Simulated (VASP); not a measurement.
# ScZn (Pm-3m) in VASP: a series of runs

Runs on ScZn. Level: PBEsol. Tasks: electric field gradients.

Program: VASP 6.6.1. These are calculated values, not measurements. Logs are shortened: lines on timing, memory, paths and dates and some standing lists are left out, and cuts for length are marked.

**1. The cell of the first run**

The structure is cubic, space group Pm-3m (No. 221). Conventional cell: a = 3.282 Å, b = 3.282 Å, c = 3.282 Å, α = 90.00°, β = 90.00°, γ = 90.00°. Within 3.7 Å of Sc (site symmetry m-3m) lie 8 Zn at 2.84 Å and 6 Sc at 3.28 Å. Within 3.7 Å of Zn (site symmetry m-3m) lie 8 Sc at 2.84 Å and 6 Zn at 3.28 Å.

**2. Electric field gradients, PBEsol (17.67 Å³/atom)**

INCAR

```
SYSTEM = ScZn
PREC = Accurate
ENCUT = 520
EDIFF = 1E-8
ISMEAR = -1
SIGMA = 0.03
LREAL = .FALSE.
LASPH = .TRUE.
NELM = 60
ALGO = Normal
ISIF = 2
LWAVE = .FALSE.
LCHARG = .FALSE.
GGA = PS
LEFG = .TRUE.
NBANDS = 18
```

KPOINTS

```
regular mesh
0
G
  10 10 10
  0 0 0
```

POSCAR

```
ScZn
1.0
    3.2816134642      0.0000000000      0.0000000000
    0.0000000000      3.2816134642      0.0000000000
    0.0000000000      0.0000000000      3.2816134642
Sc Zn
1 1
Direct
    0.0000000000      0.0000000000      0.0000000000
    0.5000000000      0.5000000000      0.5000000000
```

Potentials or basis: VASP PAW PBE potentials, release 64 (Sc_sv, Zn).

On the command line:

```console
> cat potpaw_PBE.64/Sc_sv/POTCAR potpaw_PBE.64/Zn/POTCAR > POTCAR
> mpirun -np 1 vasp_std > vasp.out
```

OUTCAR:

```text
SYSTEM = ScZn
   PREC = Accurate
   ENCUT = 520
   EDIFF = 1E-8
   ISMEAR = -1
   LREAL = .FALSE.
   LASPH = .TRUE.
   NELM = 60
   ISIF = 2
   GGA = PS

 ion  position               nearest neighbor table
   1  0.000  0.000  0.000-   2 2.84   2 2.84   2 2.84   2 2.84   2 2.84   2 2.84   2 2.84   2 2.84

   2  0.500  0.500  0.500-   1 2.84   1 2.84   1 2.84   1 2.84   1 2.84   1 2.84   1 2.84   1 2.84

  LATTYP: Found a simple cubic cell.
 ALAT       =     3.2816134642

  Lattice vectors:

 A1 = (   3.2816134642,   0.0000000000,   0.0000000000)
 A2 = (   0.0000000000,   3.2816134642,   0.0000000000)
 A3 = (   0.0000000000,   0.0000000000,   3.2816134642)

Analysis of symmetry for initial positions (statically):
=====================================================================
 Subroutine PRICEL returns:
 Original cell was already a primitive cell.

 Routine SETGRP: Setting up the symmetry group for a
 simple cubic supercell.

 Subroutine GETGRP returns: Found 48 space group operations
 (whereof 48 operations were pure point group operations)
 out of a pool of 48 trial point group operations.

The static configuration has the point symmetry O_h .

Analysis of symmetry for dynamics (positions and initial velocities):
=====================================================================
 Subroutine PRICEL returns:
 Original cell was already a primitive cell.

 Routine SETGRP: Setting up the symmetry group for a
 simple cubic supercell.

 Subroutine GETGRP returns: Found 48 space group operations
 (whereof 48 operations were pure point group operations)
 out of a pool of 48 trial point group operations.

The dynamic configuration has the point symmetry O_h .

 Subroutine INISYM returns: Found 48 space group operations
 (whereof 48 operations are pure point group operations),
 and found     1 'primitive' translations

----------------------------------------------------------------------------------------

                                     Primitive cell

  volume of cell :      35.3397

  direct lattice vectors                    reciprocal lattice vectors
     3.281613464  0.000000000  0.000000000     0.304728150  0.000000000  0.000000000
     0.000000000  3.281613464  0.000000000     0.000000000  0.304728150  0.000000000
[... 114 lines left out ...]
   LEPSILON=     F    determine dielectric tensor
   LRPA    =     F    only Hartree local field effects (RPA)
 non-spin polarized calculation
  energy-cutoff  :      520.00
  volume of cell :       35.34
 maximum number of plane-waves:       968
   NGX = 13   NGY = 13   NGZ = 13

 number of electron      22.9999973 magnetization

 Free energy of the ion-electron system (eV)
  ---------------------------------------------------
  ext. energy  EPLUGINS =         0.00000000
  ---------------------------------------------------
  free energy    TOTEN  =        -8.95818364 eV

  energy without entropy =       -8.95187221  energy(sigma->0) =       -8.95502792

 E-fermi :   3.9084     XC(G=0): -11.2258

 val. band max:        3.9047797261   @ k =   0.5000   0.3000   0.1000
 cond. band min:       3.9177251947   @ k =   0.1000   0.0000   0.0000
 fundamental gap:      0.0129454686
 Fermi energy:         3.9084332519

 k-point     1 :       0.0000    0.0000    0.0000
  band No.  band energies     occupation
      1     -45.3893      2.00000
      2     -24.0203      2.00000
      3     -24.0203      2.00000
      4     -24.0203      2.00000
      5      -3.9651      2.00000
      6      -3.3566      2.00000
[... 481 lines left out ...]
      5      -3.2531      2.00000
      6      -3.2019      2.00000
[... 10 lines left out ...]
     17      11.3013      0.00000
     18      11.6606      0.00000

 [... further k-points ...]
[... 5 lines left out ...]
  --------------------------------------------------------------------------------------
  -------------------------------------------------------------------------------------
  Total        0.4045828      0.4045828      0.4045828     -0.0000000     -0.0000000      0.0000000
  in kB       18.3423798     18.3423798     18.3423798     -0.0000000     -0.0000000      0.0000000
  external PRESSURE =      18.3423798 kB  Pullay stress =       0.0000000 kB

 VOLUME and BASIS-vectors are now :
 -----------------------------------------------------------------------------
  energy-cutoff  :      520.00
  volume of cell :       35.34
      direct lattice vectors                 reciprocal lattice vectors
     3.281613464  0.000000000  0.000000000     0.304728150  0.000000000  0.000000000
     0.000000000  3.281613464  0.000000000     0.000000000  0.304728150  0.000000000
     0.000000000  0.000000000  3.281613464     0.000000000  0.000000000  0.304728150

 POSITION                                       TOTAL-FORCE (eV/Angst)
 -----------------------------------------------------------------------------------
      0.00000      0.00000      0.00000         0.000000      0.000000      0.000000
      1.64081      1.64081      1.64081         0.000000      0.000000      0.000000
 -----------------------------------------------------------------------------------
    total drift:                                0.000000      0.000000     -0.000000

  FREE ENERGIE OF THE ION-ELECTRON SYSTEM (eV)
  ---------------------------------------------------
  free  energy   TOTEN  =        -8.9581836380 eV

  energy  without entropy=       -8.9518722078  energy(sigma->0) =       -8.95502792

 Electric field gradients (V/A^2)
---------------------------------------------------------------------
 ion       V_xx      V_yy      V_zz      V_xy      V_xz      V_yz
---------------------------------------------------------------------
   1      -0.000     0.000     0.000    -0.000    -0.000    -0.000
   2       0.000    -0.000     0.000    -0.000     0.000    -0.000
---------------------------------------------------------------------

 Electric field gradients after diagonalization (V/A^2)
 (convention: |V_zz| > |V_xx| > |V_yy|)
----------------------------------------------------------------------
 ion       V_xx      V_yy      V_zz     asymmetry (V_yy - V_xx)/ V_zz
----------------------------------------------------------------------
   1       0.000     0.000    -0.000       0.193
   2       0.000    -0.000     0.000      -0.615
----------------------------------------------------------------------

           NMR quadrupolar parameters

 Cq : quadrupolar parameter    Cq=e*Q*V_zz/h
 eta: asymmetry parameters     (V_yy - V_xx)/ V_zz
 Q  : nuclear electric quadrupole moment in mb (millibarn)
----------------------------------------------------------------------
 ion       Cq(MHz)       eta       Q (mb)
----------------------------------------------------------------------
   1      -0.000       0.193       1.000
   2       0.000      -0.615       1.000
----------------------------------------------------------------------
```

It took 37 s on 1 thread of Intel Xeon 8259CL, shared host; peak memory 0.16 GiB.

Results:

```
Free energy                             : -8.9582 eV
Pressure                                : 1.8 GPa
Band gap on the k mesh                  : zero (an odd number of electrons rules out a gap without spin polarisation)
Largest electric field gradient by atom : zero within the noise of the run
```

Levels at points of the mesh, in eV from the Fermi level:
| k point | band 8 | band 9 | band 10 | band 11 | band 12 | band 13 | band 14 | band 15 | band 16 | band 17 |
| --- | --- | --- | --- | --- | --- | --- | --- | --- | --- | --- |
| (0.00, 0.00, 0.00) | -6.92 | -6.92 | -6.92 | 0.07 | 0.07 | 3.12 | 3.12 | 3.12 | 5.68 | 5.68 |
| (0.50, 0.00, 0.00) | -7.00 | -6.89 | -4.45 | -3.75 | 0.35 | 1.26 | 1.26 | 3.15 | 4.18 | 9.99 |
| (0.50, 0.50, 0.00) | -7.06 | -6.73 | -3.65 | -0.58 | -0.58 | 0.28 | 2.25 | 2.25 | 3.90 | 5.72 |
| (0.50, 0.50, 0.50) | -6.72 | -6.72 | -1.82 | -1.82 | -1.82 | 1.01 | 3.97 | 3.97 | 5.31 | 5.31 |

Caveat: the PAW data sets were made with another functional, which shifts forces and pressure a little.

**3. Electric field gradients, PBEsol (17.67 Å³/atom)**

INCAR

```
ALGO = Normal ; EDIFF = 1E-8
ENCUT = 520 ; GGA = PS
ISIF = 2 ; ISMEAR = -1
LASPH = True ; LCHARG = False
LEFG = True ; LREAL = False
LWAVE = False ; NBANDS = 18
NELM = 80 ; PREC = Accurate
SIGMA = 0.03
```

KPOINTS

```
k-points
0
Gamma
  10 10 10
```

POSCAR is that of step 2.

Potentials or basis: VASP PAW PBE potentials, release 64 (Sc_sv, Zn).

On the command line:

```console
> cat potpaw_PBE.64/Sc_sv/POTCAR potpaw_PBE.64/Zn/POTCAR > POTCAR
> mpirun -np 1 vasp_std > vasp.out
```

OUTCAR:

```text
EDIFF = 1E-8
   ENCUT = 520
   GGA = PS
   ISIF = 2
   ISMEAR = -1
   LASPH = True
   LREAL = False
   NELM = 80
   PREC = Accurate

 ion  position               nearest neighbor table
   1  0.000  0.000  0.000-   2 2.84   2 2.84   2 2.84   2 2.84   2 2.84   2 2.84   2 2.84   2 2.84

   2  0.500  0.500  0.500-   1 2.84   1 2.84   1 2.84   1 2.84   1 2.84   1 2.84   1 2.84   1 2.84

  LATTYP: Found a simple cubic cell.
 ALAT       =     3.2816134642

  Lattice vectors:

 A1 = (   3.2816134642,   0.0000000000,   0.0000000000)
 A2 = (   0.0000000000,   3.2816134642,   0.0000000000)
 A3 = (   0.0000000000,   0.0000000000,   3.2816134642)

Analysis of symmetry for initial positions (statically):
=====================================================================
 Subroutine PRICEL returns:
 Original cell was already a primitive cell.

 Routine SETGRP: Setting up the symmetry group for a
 simple cubic supercell.

[... 692 lines left out ...]
      direct lattice vectors                 reciprocal lattice vectors
     3.281613464  0.000000000  0.000000000     0.304728150  0.000000000  0.000000000
     0.000000000  3.281613464  0.000000000     0.000000000  0.304728150  0.000000000
     0.000000000  0.000000000  3.281613464     0.000000000  0.000000000  0.304728150

 POSITION                                       TOTAL-FORCE (eV/Angst)
 -----------------------------------------------------------------------------------
      0.00000      0.00000      0.00000         0.000000      0.000000      0.000000
      1.64081      1.64081      1.64081         0.000000      0.000000      0.000000
 -----------------------------------------------------------------------------------
    total drift:                                0.000000      0.000000     -0.000000

  FREE ENERGIE OF THE ION-ELECTRON SYSTEM (eV)
  ---------------------------------------------------
  free  energy   TOTEN  =        -8.9581836380 eV

  energy  without entropy=       -8.9518722078  energy(sigma->0) =       -8.95502792

 Electric field gradients (V/A^2)
---------------------------------------------------------------------
 ion       V_xx      V_yy      V_zz      V_xy      V_xz      V_yz
---------------------------------------------------------------------
   1      -0.000     0.000     0.000    -0.000    -0.000    -0.000
   2       0.000    -0.000     0.000    -0.000     0.000    -0.000
---------------------------------------------------------------------

 Electric field gradients after diagonalization (V/A^2)
 (convention: |V_zz| > |V_xx| > |V_yy|)
----------------------------------------------------------------------
 ion       V_xx      V_yy      V_zz     asymmetry (V_yy - V_xx)/ V_zz
----------------------------------------------------------------------
   1       0.000     0.000    -0.000       0.193
   2       0.000    -0.000     0.000      -0.615
----------------------------------------------------------------------

           NMR quadrupolar parameters

 Cq : quadrupolar parameter    Cq=e*Q*V_zz/h
 eta: asymmetry parameters     (V_yy - V_xx)/ V_zz
 Q  : nuclear electric quadrupole moment in mb (millibarn)
----------------------------------------------------------------------
 ion       Cq(MHz)       eta       Q (mb)
----------------------------------------------------------------------
   1      -0.000       0.193       1.000
   2       0.000      -0.615       1.000
----------------------------------------------------------------------
```

OSZICAR:

```text
N       E                     dE             d eps       ncg     rms          rms(c)
DAV:   1     0.153059127947E+03    0.15306E+03   -0.10755E+04  2048   0.160E+03
DAV:   2    -0.414773415767E+01   -0.15721E+03   -0.15486E+03  2024   0.389E+02
DAV:   3    -0.100700126594E+02   -0.59223E+01   -0.58687E+01  2724   0.924E+01
DAV:   4    -0.101556935973E+02   -0.85681E-01   -0.85594E-01  2640   0.101E+01
DAV:   5    -0.101582614933E+02   -0.25679E-02   -0.25679E-02  2724   0.166E+00    0.759E+00
DAV:   6    -0.905079770094E+01    0.11075E+01   -0.28424E+00  2624   0.232E+01    0.245E+00
DAV:   7    -0.897127880559E+01    0.79519E-01   -0.39020E-01  2676   0.577E+00    0.864E-01
DAV:   8    -0.896228115727E+01    0.89976E-02   -0.26740E-02  2674   0.242E+00    0.615E-01
DAV:   9    -0.895826125532E+01    0.40199E-02   -0.41912E-03  2118   0.844E-01    0.732E-02
DAV:  10    -0.895819810250E+01    0.63153E-04   -0.93565E-04  2622   0.332E-01    0.291E-02
DAV:  11    -0.895818438942E+01    0.13713E-04   -0.11117E-04  2638   0.105E-01    0.711E-03
DAV:  12    -0.895818361831E+01    0.77110E-06   -0.31505E-06  2710   0.217E-02    0.238E-03
DAV:  13    -0.895818367874E+01   -0.60428E-07   -0.52620E-07  2710   0.727E-03    0.674E-04
DAV:  14    -0.895818363620E+01    0.42545E-07   -0.35538E-08  2278   0.280E-03    0.108E-04
DAV:  15    -0.895818363799E+01   -0.17903E-08   -0.15753E-09  1076   0.367E-04
   1 F= -.89581836E+01 E0= -.89550279E+01  d E =-.631143E-02
```

Wall time 38 s (1 thread of Intel Xeon 8259CL, shared host); peak memory 0.16 GiB.

Results:

```
Free energy                             : -8.9582 eV
Pressure                                : 1.8 GPa
Band gap on the k mesh                  : zero (an odd number of electrons rules out a gap without spin polarisation)
Largest electric field gradient by atom : zero within the noise of the run
```

Caveat: the PAW data sets were made with another functional, which shifts forces and pressure a little.

[end of part 1 of 2]
